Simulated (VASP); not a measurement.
# TiTeS (P3m1) in VASP: single point with PBEsol

Aim: the single point of TiTeS with PBEsol.

All numbers are computed with VASP 6.6.1; they aren't measurements. Logs are shortened: lines on timing, memory, paths and dates and some standing lists are left out, and cuts for length are marked.

### 1 The cell of the first run

It takes space group P3m1 (No. 156, trigonal). The conventional cell has a = 3.604 Å, b = 3.604 Å, c = 6.526 Å, α = 90.00°, β = 90.00°, γ = 120.00°. Within 3.2 Å of Ti (site symmetry 3m) lie 3 S at 2.41 Å and 3 Te at 2.80 Å. Te (site symmetry 3m) has 3 Ti at 2.80 Å and 6 Te at 3.60 Å and 3 S at 3.72 Å within 3.8 Å. S (site symmetry 3m) has 3 Ti at 2.41 Å within 3.2 Å.

### 2 Single point, PBEsol

INCAR reads:

```
SYSTEM = TiTeS
PREC = Accurate
ENCUT = 500
EDIFF = 1E-6
ISMEAR = 0
SIGMA = 0.05
LREAL = .FALSE.
LASPH = .TRUE.
NELM = 120
ALGO = Normal
ISIF = 2
LWAVE = .FALSE.
LCHARG = .TRUE.
GGA = PS
LELF = .TRUE.
LVHAR = .TRUE.
NBANDS = 19
GGA_COMPAT = .FALSE.
```

KPOINTS reads:

```
Automatic mesh
0
G
  12 12 6
  0 0 0
```

POSCAR reads:

```
TiTeS
1.0
    3.6035012300      0.0000000000      0.0000000000
   -1.8017506100      3.1207236100      0.0000000000
    0.0000000000      0.0000000000      6.5255863800
Ti Te S
1 1 1
Direct
    0.3333333300      0.6666666700      0.0332652300
    0.0000000000      0.0000000000      0.7470097000
    0.6666666700      0.3333333300      0.2197240700
```

Potentials or basis: VASP PAW PBE potentials, release 64 (Ti_sv, Te, S).

Run with:

```
cat potpaw_PBE.64/Ti_sv/POTCAR potpaw_PBE.64/Te/POTCAR potpaw_PBE.64/S/POTCAR > POTCAR
mpirun -np 1 vasp_std > vasp.out
```

OUTCAR:

```text
SYSTEM = TiTeS
   PREC = Accurate
   ENCUT = 500
   EDIFF = 1E-6
   ISMEAR = 0
   LREAL = .FALSE.
   LASPH = .TRUE.
   NELM = 120
   ISIF = 2
   GGA = PS

 ion  position               nearest neighbor table
   1  0.333  0.667  0.033-   3 2.41   3 2.41   3 2.41   2 2.80   2 2.80   2 2.80
   2  0.000  0.000  0.747-   1 2.80   1 2.80   1 2.80
   3  0.667  0.333  0.220-   1 2.41   1 2.41   1 2.41

  LATTYP: Found a hexagonal cell.
 ALAT       =     3.6035012300
 C/A-ratio  =     1.8109016658

  Lattice vectors:

 A1 = (   3.6035012300,   0.0000000000,   0.0000000000)
 A2 = (  -1.8017506100,   3.1207236100,   0.0000000000)
 A3 = (   0.0000000000,   0.0000000000,   6.5255863800)

Analysis of symmetry for initial positions (statically):
=====================================================================
 Subroutine PRICEL returns:
 Original cell was already a primitive cell.

 Routine SETGRP: Setting up the symmetry group for a
 hexagonal supercell.

 Subroutine GETGRP returns: Found  6 space group operations
 (whereof  6 operations were pure point group operations)
 out of a pool of 24 trial point group operations.

The static configuration has the point symmetry C_3v.

Analysis of symmetry for dynamics (positions and initial velocities):
=====================================================================
 Subroutine PRICEL returns:
 Original cell was already a primitive cell.

 Routine SETGRP: Setting up the symmetry group for a
 hexagonal supercell.

 Subroutine GETGRP returns: Found  6 space group operations
 (whereof  6 operations were pure point group operations)
 out of a pool of 24 trial point group operations.

The dynamic configuration has the point symmetry C_3v.

 Subroutine INISYM returns: Found  6 space group operations
 (whereof  6 operations are pure point group operations),
 and found     1 'primitive' translations

----------------------------------------------------------------------------------------

                                     Primitive cell

  volume of cell :      73.3837

  direct lattice vectors                    reciprocal lattice vectors
     3.603501230  0.000000000  0.000000000     0.277507884  0.160219251  0.000000000
    -1.801750610  3.120723610  0.000000000     0.000000000  0.320438502  0.000000000
     0.000000000  0.000000000  6.525586380     0.000000000  0.000000000  0.153242934

  length of vectors
     3.603501230  3.603501229  6.525586380     0.320438502  0.320438502  0.153242934

[... 81 lines left out ...]
   NELM   =    120;   NELMIN=  2; NELMDL= -5     # of ELM steps
   EDIFF  = 0.1E-05   stopping-criterion for ELM
   LREAL  =      F    real-space projection
   EDIFFG = 0.1E-04   stopping-criterion for IOM
   NSW    =      0    number of steps for IOM
   IBRION =     -1    ionic relax: 0-MD 1-quasi-New 2-CG
   NFREE  =      0    steps in history (QN), initial steepest desc. (CG)
   ISIF   =      2    stress and relaxation
   ISYM   =      2    0-nonsym 1-usesym 2-fastsym
   POTIM  = 0.5000    time-step for ionic-motion
   TEBEG  =    0.0;   TEEND  =   0.0 temperature during run
   PSTRESS=    0.0 pullay stress
   NELECT =      24.0000    total number of electrons
   NUPDOWN=      -1.0000    fix difference up-down
   EMIN   =  10.00;   EMAX   =-10.00  energy-range for DOS
   EFERMI =   0.00;   METHOD = LEGACY
   ISMEAR =     0;   SIGMA  =   0.05  broadening in eV -4-tet -1-fermi 0-gaus
   EFERMI_NEDOS =   21; number of points for ismear=-14 and -15
   IALGO  =     38    algorithm
   IMIX   =      4    mixing-type and parameters
     AMIX     =   0.40;   BMIX     =  1.00
     AMIX_MAG =   1.60;   BMIX_MAG =  1.00
  volume/ion in A,a.u.               =      24.46       165.07
  Fermi-wavevector in a.u.,A,eV,Ry     =   1.127921  2.131462 17.309415  1.272206
  Thomas-Fermi vector in A             =   2.264609
   LORBIT       =      0    0 simple, 1 ext, 2 COOP (PROOUT), +10 PAW based schemes
   GGA     = PS    functional components
   LHFCALC =     F    Hartree Fock is set to
   AEXX    =    0.0000 exact exchange contribution
   IVDW    =     0    specifies the selected vdW correction
   LEPSILON=     F    determine dielectric tensor
   LRPA    =     F    only Hartree local field effects (RPA)
 non-spin polarized calculation
 Gauss-broadening in eV      SIGMA  =   0.05
  energy-cutoff  :      500.00
  volume of cell :       73.38
 maximum number of plane-waves:      1907
 NGX is ok and might be reduce to    28
   NGX = 13   NGY = 13   NGZ = 23

 number of electron      24.0000001 magnetization

 Free energy of the ion-electron system (eV)
  ---------------------------------------------------
  ext. energy  EPLUGINS =         0.00000000
  ---------------------------------------------------
  free energy    TOTEN  =       -19.36008360 eV

  energy without entropy =      -19.35813133  energy(sigma->0) =      -19.35910747

 E-fermi :   5.7157     XC(G=0):  -9.7137

 val. band max:        5.7085669452   @ k =   0.0000   0.0833   0.1667
 cond. band min:       5.7452514140   @ k =   0.4167  -0.0000   0.3333
 fundamental gap:      0.0366844688
 Fermi energy:         5.7156906262

 k-point     1 :       0.0000    0.0000    0.0000
  band No.  band energies     occupation
      1     -51.7810      2.00000
      2     -28.1251      2.00000
      3     -28.1251      2.00000
      4     -28.0928      2.00000
      5      -7.8264      2.00000
      6      -6.0617      2.00000
[... 505 lines left out ...]
      6      -5.8846      2.00000
[... 11 lines left out ...]
     18      11.4104      0.00000
     19      12.6914      0.00000

 [... further k-points ...]

------------------------ aborting loop because EDIFF is reached ----------------------------------------

  FORCE on cell =-STRESS in cart. coord.  units (eV):
  Direction    XX          YY          ZZ          XY          YZ          ZX
  --------------------------------------------------------------------------------------
  -------------------------------------------------------------------------------------
  Total       -1.4939878     -1.4939878     -0.6888619     -0.0000000     -0.0000000     -0.0000000
  in kB      -32.6180581    -32.6180582    -15.0398398     -0.0000001     -0.0000000     -0.0000000
  external PRESSURE =     -26.7586521 kB  Pullay stress =       0.0000000 kB

 VOLUME and BASIS-vectors are now :
 -----------------------------------------------------------------------------
  energy-cutoff  :      500.00
  volume of cell :       73.38
      direct lattice vectors                 reciprocal lattice vectors
     3.603501230  0.000000000  0.000000000     0.277507884  0.160219251  0.000000000
    -1.801750610  3.120723610  0.000000000     0.000000000  0.320438502  0.000000000
     0.000000000  0.000000000  6.525586380     0.000000000  0.000000000  0.153242934

 POSITION                                       TOTAL-FORCE (eV/Angst)
 -----------------------------------------------------------------------------------
     -0.00000      2.08048      0.21708        -0.000000      0.000000      0.153552
      0.00000      0.00000      4.87468         0.000000     -0.000000      0.029042
      1.80175      1.04024      1.43383         0.000000     -0.000000     -0.182594
 -----------------------------------------------------------------------------------
    total drift:                                0.000025     -0.000015     -0.000495

  FREE ENERGIE OF THE ION-ELECTRON SYSTEM (eV)
  ---------------------------------------------------
  free  energy   TOTEN  =       -19.3600836022 eV

  energy  without entropy=      -19.3581313312  energy(sigma->0) =      -19.35910747
```

stdout:

```text
POSCAR found type information on POSCAR TiTeS
 POSCAR found :  3 types and       3 ions
 scaLAPACK will be used
 -----------------------------------------------------------------------------
|                                                                             |
|                                                                             |
|     You enforced a specific xc type in the INCAR file but a different       |
|     I HOPE YOU KNOW WHAT YOU ARE DOING!                                     |
|                                                                             |
 -----------------------------------------------------------------------------

 LDA part: xc-table for (Slater+PW92), standard interpolation
 POSCAR, INCAR and KPOINTS ok, starting setup
 FFT: planning ... GRIDC
 FFT: planning ... GRID_SOFT
 FFT: planning ... GRID
 WAVECAR not read
 entering main loop
```

Wall time 3.1 min (1 thread of Intel Xeon 8481C, shared host); peak memory 0.29 GiB.

What came out:

```
Free energy            : -19.3601 eV
Pressure               : -2.7 GPa
Largest force          : 0.183 eV/Å
Band gap on the k mesh : zero (bands 12 and 13 overlap by 0.26 eV)
```

Forces on the atoms (eV/Å):
```
Ti   0.000  0.000  0.154
Te   0.000  0.000  0.029
S    0.000  0.000 -0.183
```

Stress tensor (GPa, compression positive):
```
-3.26  0.00  0.00
 0.00 -3.26  0.00
 0.00  0.00 -1.50
```

Caveat: the PAW data sets were made with another functional, which shifts forces and pressure a little; spin-orbit coupling is left out, which moves the levels of the heavy elements; this functional lacks dispersion, which binds layers or chains, so the pressure and a relaxed spacing across them are unreliable.

The gap in the log of VASP goes by the Fermi energy; the results here count the filled bands.